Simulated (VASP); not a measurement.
# HfNi2 (Fd-3m) in VASP: a series of runs

The runs below take HfNi2 through single point, with r2SCAN.

Everything below comes from runs of VASP 6.6.1. Logs are shortened: lines on timing, memory, paths and dates and some standing lists are left out, and cuts for length are marked.

### Step 1. The cell of the first run

It takes space group Fd-3m (No. 227, cubic). The conventional cell has a = 6.933 Å, b = 6.933 Å, c = 6.933 Å, α = 90.00°, β = 90.00°, γ = 90.00°. Hf (site symmetry -43m) has 12 Ni at 2.87 Å and 4 Hf at 3.00 Å within 3.8 Å. Within 3.2 Å of Ni (site symmetry -3m) lie 6 Ni at 2.45 Å and 6 Hf at 2.87 Å.

### Step 2. Single point, r2SCAN (13.88 Å³/atom)

The input, POSCAR:

```
HfNi2
1.0
    0.0000000000      3.4663235148      3.4663235148
    3.4663235148      0.0000000000      3.4663235148
    3.4663235148      3.4663235148      0.0000000000
Hf Ni
2 4
Direct
    0.5000000000      0.5000000000      0.5000000000
    0.7500000000      0.7500000000      0.7500000000
    0.1250000000      0.1250000000      0.1250000000
    0.6250000000      0.1250000000      0.1250000000
    0.1250000000      0.1250000000      0.6250000000
    0.1250000000      0.6250000000      0.1250000000
```

The input, INCAR.step1:

```
PREC     = Accurate       # precision mode
ENCUT    = 520            # plane-wave cutoff, eV
ISMEAR   = 0              # smearing method
SIGMA    = 0.1            # smearing width, eV
LREAL    = F              # projectors in reciprocal space
LASPH    = T              # aspherical terms in the spheres
NELM     = 80             # most SCF steps
NBANDS   = 39             # bands
GGA      = PE             # functional
ALGO     = Normal         # electronic algorithm
EDIFF    = 1E-4           # SCF threshold, eV
LWAVE    = T              # write WAVECAR
LCHARG   = F              # write CHGCAR
```

The input, INCAR.step2:

```
PREC     = Accurate       # precision mode
ENCUT    = 520            # plane-wave cutoff, eV
EDIFF    = 1E-6           # SCF threshold, eV
ISMEAR   = 0              # smearing method
SIGMA    = 0.1            # smearing width, eV
LREAL    = F              # projectors in reciprocal space
LASPH    = T              # aspherical terms in the spheres
NELM     = 80             # most SCF steps
ALGO     = Normal         # electronic algorithm
ISIF     = 2              # what is computed and relaxed
LWAVE    = F              # write WAVECAR
LCHARG   = T              # write CHGCAR
METAGGA  = R2SCAN         # meta-GGA
LMIXTAU  = T            
LELF     = T              # ELF
LVHAR    = T            
NBANDS   = 39             # bands
ISTART   = 1
```

The input, KPOINTS:

```
regular mesh
0
Gamma
  10 10 10
```

Potentials or basis: VASP PAW PBE potentials, release 64 (Hf_pv, Ni).

Run with:

```
$ cat potpaw_PBE.64/Hf_pv/POTCAR potpaw_PBE.64/Ni/POTCAR > POTCAR
$ cp INCAR.step1 INCAR
$ mpirun -np 1 vasp_std > vasp.out
$ cp INCAR.step2 INCAR
$ mpirun -np 1 vasp_std > vasp.out
```

OUTCAR:

```text
PREC = Accurate
   ENCUT = 520
   EDIFF = 1E-6
   ISMEAR = 0
   LREAL = F
   LASPH = T
   NELM = 80
   ISIF = 2
   METAGGA = R2SCAN
   ISTART = 1

 ion  position               nearest neighbor table
   1  0.500  0.500  0.500-   3 2.87   5 2.87   6 2.87   3 2.87   4 2.87   5 2.87   3 2.87   4 2.87
                             6 2.87   4 2.87   5 2.87   6 2.87   2 3.00   2 3.00   2 3.00   2 3.00
   2  0.750  0.750  0.750-   3 2.87   4 2.87   6 2.87   3 2.87   4 2.87   5 2.87   3 2.87   5 2.87
                             6 2.87   4 2.87   5 2.87   6 2.87   1 3.00   1 3.00   1 3.00   1 3.00
   3  0.125  0.125  0.125-   4 2.45   5 2.45   6 2.45   5 2.45   6 2.45   4 2.45   1 2.87   2 2.87
                             1 2.87   2 2.87   1 2.87   2 2.87
   4  0.625  0.125  0.125-   3 2.45   5 2.45   6 2.45   3 2.45   5 2.45   6 2.45   2 2.87   1 2.87
                             2 2.87   1 2.87   1 2.87   2 2.87
   5  0.125  0.125  0.625-   3 2.45   3 2.45   4 2.45   6 2.45   6 2.45   4 2.45   1 2.87   2 2.87
                             1 2.87   2 2.87   1 2.87   2 2.87
   6  0.125  0.625  0.125-   3 2.45   5 2.45   3 2.45   4 2.45   5 2.45   4 2.45   1 2.87   2 2.87
                             1 2.87   2 2.87   1 2.87   2 2.87

  LATTYP: Found a face centered cubic cell.
 ALAT       =     6.9326470296

  Lattice vectors:

 A1 = (   0.0000000000,   3.4663235148,   3.4663235148)
 A2 = (   3.4663235148,   0.0000000000,   3.4663235148)
 A3 = (   3.4663235148,   3.4663235148,   0.0000000000)

Analysis of symmetry for initial positions (statically):
=====================================================================
 Subroutine PRICEL returns:
 Original cell was already a primitive cell.

 Routine SETGRP: Setting up the symmetry group for a
 face centered cubic supercell.

 Subroutine GETGRP returns: Found 48 space group operations
 (whereof 24 operations were pure point group operations)
 out of a pool of 48 trial point group operations.

The static configuration has the point symmetry T_d .
 The point group associated with its full space group is O_h .

Analysis of symmetry for dynamics (positions and initial velocities):
=====================================================================
 Subroutine PRICEL returns:
 Original cell was already a primitive cell.

 Routine SETGRP: Setting up the symmetry group for a
 face centered cubic supercell.

 Subroutine GETGRP returns: Found 48 space group operations
 (whereof 24 operations were pure point group operations)
 out of a pool of 48 trial point group operations.

The dynamic configuration has the point symmetry T_d .
 The point group associated with its full space group is O_h .

 Subroutine INISYM returns: Found 48 space group operations
 (whereof 24 operations are pure point group operations),
 and found     1 'primitive' translations

----------------------------------------------------------------------------------------

                                     Primitive cell

  volume of cell :      83.2985

  direct lattice vectors                    reciprocal lattice vectors
     0.000000000  3.466323515  3.466323515    -0.144245047  0.144245047  0.144245047
     3.466323515  0.000000000  3.466323515     0.144245047 -0.144245047  0.144245047
     3.466323515  3.466323515  0.000000000     0.144245047  0.144245047 -0.144245047

  length of vectors
     4.902121726  4.902121726  4.902121726     0.249839751  0.249839751  0.249839751

  position of ions in fractional coordinates (direct lattice)
     0.500000000  0.500000000  0.500000000
     0.750000000  0.750000000  0.750000000
     0.125000000  0.125000000  0.125000000
     0.625000000  0.125000000  0.125000000
     0.125000000  0.125000000  0.625000000
     0.125000000  0.625000000  0.125000000

  ion indices of the primitive-cell ions
   primitive index   ion index
                 1           1
                 2           2
                 3           3
                 4           4
                 5           5
                 6           6

----------------------------------------------------------------------------------------

 KPOINTS: regular mesh

Automatic generation of k-mesh.
 Grid dimensions read from file:
 generate k-points for:   10   10   10

 Generating k-lattice:

  Cartesian coordinates                     Fractional coordinates (reciprocal lattice)
    -0.014424505  0.014424505  0.014424505     0.100000000  0.000000000  0.000000000
     0.014424505 -0.014424505  0.014424505     0.000000000  0.100000000  0.000000000
     0.014424505  0.014424505 -0.014424505     0.000000000  0.000000000  0.100000000

  Length of vectors
     0.024983975  0.024983975  0.024983975

  Shift w.r.t. Gamma in fractional coordinates (k-lattice)
     0.000000000  0.000000000  0.000000000

 Subroutine IBZKPT returns following result:
 ===========================================

 Found     47 irreducible k-points:

 Following reciprocal coordinates:
            Coordinates               Weight
  0.000000  0.000000  0.000000      1.000000
  0.100000  0.000000  0.000000      8.000000
  0.200000  0.000000  0.000000      8.000000
  0.300000  0.000000  0.000000      8.000000
  0.400000  0.000000  0.000000      8.000000
  0.500000  0.000000  0.000000      4.000000
[... 16 lines left out ...]
  0.300000  0.300000  0.000000      6.000000
  0.400000  0.300000  0.000000     24.000000
 [... further k-points ...]
   k-points           NKPTS =     47   k-points in BZ     NKDIM =     47   number of bands    NBANDS=     39
   number of dos      NEDOS =    301   number of ions     NIONS =      6
   total plane-waves  NPLWV =  46656
   dimension x,y,z NGX =    36 NGY =   36 NGZ =   36
   dimension x,y,z NGXF=    72 NGYF=   72 NGZF=   72
   ions per type =               2   4
   NGX,Y,Z   is equivalent  to a cutoff of  12.21, 12.21, 12.21 a.u.
   NGXF,Y,Z  is equivalent  to a cutoff of  24.42, 24.42, 24.42 a.u.
 SYSTEM =  unknown system
   PREC   = accura    normal or accurate (medium, high low for compatibility)
   ISTART =      1    job   : 0-new  1-cont  2-samecut
   ICHARG =      0    charge: 1-file 2-atom 10-const
   ISPIN  =      1    spin polarized calculation?
   LNONCOLLINEAR =      F non collinear calculations
   LSORBIT =      F    spin-orbit coupling
   LASPH  =      T    aspherical Exc in radial PAW
   ENCUT  =  520.0 eV  38.22 Ry    6.18 a.u.   9.11  9.11  9.11*2*pi/ulx,y,z
   NELM   =     80;   NELMIN=  2; NELMDL=  0     # of ELM steps
   EDIFF  = 0.1E-05   stopping-criterion for ELM
   LREAL  =      F    real-space projection
   EDIFFG = 0.1E-04   stopping-criterion for IOM
   NSW    =      0    number of steps for IOM
   IBRION =     -1    ionic relax: 0-MD 1-quasi-New 2-CG
   NFREE  =      0    steps in history (QN), initial steepest desc. (CG)
   ISIF   =      2    stress and relaxation
   ISYM   =      2    0-nonsym 1-usesym 2-fastsym
   POTIM  = 0.5000    time-step for ionic-motion
   TEBEG  =    0.0;   TEEND  =   0.0 temperature during run
   PSTRESS=    0.0 pullay stress
   NELECT =      60.0000    total number of electrons
   NUPDOWN=      -1.0000    fix difference up-down
   EMIN   =  10.00;   EMAX   =-10.00  energy-range for DOS
   EFERMI =   0.00;   METHOD = LEGACY
   ISMEAR =     0;   SIGMA  =   0.10  broadening in eV -4-tet -1-fermi 0-gaus
   EFERMI_NEDOS =   21; number of points for ismear=-14 and -15
   IALGO  =     38    algorithm
   IMIX   =      4    mixing-type and parameters
     AMIX     =   0.40;   BMIX     =  1.00
     AMIX_MAG =   1.60;   BMIX_MAG =  1.00
  volume/ion in A,a.u.               =      13.88        93.69
  Fermi-wavevector in a.u.,A,eV,Ry     =   1.467505  2.773182 29.301098  2.153570
  Thomas-Fermi vector in A             =   2.583114
   LORBIT       =      0    0 simple, 1 ext, 2 COOP (PROOUT), +10 PAW based schemes
   METAGGA = R2SCAN    functional components
   LHFCALC =     F    Hartree Fock is set to
   AEXX    =    0.0000 exact exchange contribution
   IVDW    =     0    specifies the selected vdW correction
   LEPSILON=     F    determine dielectric tensor
   LRPA    =     F    only Hartree local field effects (RPA)
 non-spin polarized calculation
 Gauss-broadening in eV      SIGMA  =   0.10
  energy-cutoff  :      520.00
  volume of cell :       83.30
 maximum number of plane-waves:      2272
   NGX = 19   NGY = 19   NGZ = 19

 number of electron      59.9999983 magnetization

 Free energy of the ion-electron system (eV)
  ---------------------------------------------------
  ext. energy  EPLUGINS =         0.00000000
  ---------------------------------------------------
  free energy    TOTEN  =      -140.83505028 eV

  energy without entropy =     -140.81869881  energy(sigma->0) =     -140.82687454

 E-fermi :   7.6456     XC(G=0): -13.6697

 val. band max:        7.6173817868   @ k =  -0.4000   0.2000   0.1000
 cond. band min:       7.6553125233   @ k =  -0.4000   0.2000   0.0000
 fundamental gap:      0.0379307365
 Fermi energy:         7.6456345422

 k-point     1 :       0.0000    0.0000    0.0000
  band No.  band energies     occupation
      1     -24.6059      2.00000
      2     -24.6059      2.00000
      3     -24.6059      2.00000
      4     -24.2488      2.00000
      5     -24.2488      2.00000
      6     -24.2488      2.00000
[... 31 lines left out ...]
     38      12.6791      0.00000
     39      14.0334      0.00000

 k-point     2 :       0.1000    0.0000    0.0000
  band No.  band energies     occupation
      1     -24.6100      2.00000
      2     -24.6100      2.00000
      3     -24.6053      2.00000
      4     -24.2506      2.00000
      5     -24.2446      2.00000
      6     -24.2446      2.00000
[... 913 lines left out ...]
     38      12.2994      0.00000
     39      13.0019      0.00000

 k-point    24 :       0.4000    0.3000    0.0000
  band No.  band energies     occupation
      1     -24.6742      2.00000
      2     -24.6704      2.00000
      3     -24.5132      2.00000
      4     -24.3519      2.00000
      5     -24.1833      2.00000
      6     -24.1804      2.00000
[... 31 lines left out ...]
     38      12.1157      0.00000
     39      12.5227      0.00000

 [... further k-points ...]

------------------------ aborting loop because EDIFF is reached ----------------------------------------

  FORCE on cell =-STRESS in cart. coord.  units (eV):
  Direction    XX          YY          ZZ          XY          YZ          ZX
  --------------------------------------------------------------------------------------
  -------------------------------------------------------------------------------------
  Total       -2.9773536     -2.9773536     -2.9773536     -0.0000000     -0.0000000      0.0000000
  in kB      -57.2669073    -57.2669073    -57.2669073     -0.0000000     -0.0000000      0.0000000
  external PRESSURE =     -57.2669073 kB  Pullay stress =       0.0000000 kB

 VOLUME and BASIS-vectors are now :
 -----------------------------------------------------------------------------
  energy-cutoff  :      520.00
  volume of cell :       83.30
      direct lattice vectors                 reciprocal lattice vectors
     0.000000000  3.466323515  3.466323515    -0.144245047  0.144245047  0.144245047
     3.466323515  0.000000000  3.466323515     0.144245047 -0.144245047  0.144245047
     3.466323515  3.466323515  0.000000000     0.144245047  0.144245047 -0.144245047

 POSITION                                       TOTAL-FORCE (eV/Angst)
 -----------------------------------------------------------------------------------
      3.46632      3.46632      3.46632        -0.000000     -0.000000     -0.000000
      5.19949      5.19949      5.19949         0.000000      0.000000      0.000000
      0.86658      0.86658      0.86658         0.000000     -0.000000     -0.000000
      0.86658      2.59974      2.59974         0.000000     -0.000000     -0.000000
      2.59974      2.59974      0.86658         0.000000     -0.000000     -0.000000
      2.59974      0.86658      2.59974         0.000000     -0.000000     -0.000000
 -----------------------------------------------------------------------------------
    total drift:                                0.000000      0.000000      0.000000

  FREE ENERGIE OF THE ION-ELECTRON SYSTEM (eV)
  ---------------------------------------------------
  free  energy   TOTEN  =      -140.8350502818 eV

  energy  without entropy=     -140.8186988073  energy(sigma->0) =     -140.82687454
```

Wall time 31 min (1 thread of AMD EPYC 7R13, shared host); peak memory 0.27 GiB.

What came out:

```
Free energy            : -140.8351 eV
Pressure               : -5.7 GPa
Band gap on the k mesh : zero (bands 30 and 31 overlap by 0.44 eV)
```

Levels at points of the mesh, in eV from the Fermi level:
| k point | band 27 | band 28 | band 29 | band 30 | band 31 | band 32 | band 33 | band 34 |
| --- | --- | --- | --- | --- | --- | --- | --- | --- |
| (0.00, 0.00, 0.00) | -1.01 | -1.01 | -1.01 | -0.23 | -0.23 | -0.23 | 0.57 | 1.05 |
| (0.50, 0.00, 0.00) | -1.18 | -0.23 | 0.07 | 0.07 | 0.28 | 0.63 | 0.63 | 0.68 |
| (0.50, 0.50, 0.00) | -1.26 | -1.26 | -0.78 | -0.78 | 0.94 | 0.94 | 1.20 | 1.20 |

Caveat: the cell stands under tension; the PAW data sets were made with another functional, which shifts forces and pressure a little; spin-orbit coupling is left out, which moves the levels of the heavy elements. Spin polarisation is off, so any magnetic state and its effect on volume and gap are missing.

[end of part 1 of 2]

The gap in the log of VASP goes by the Fermi energy; the results here count the filled bands.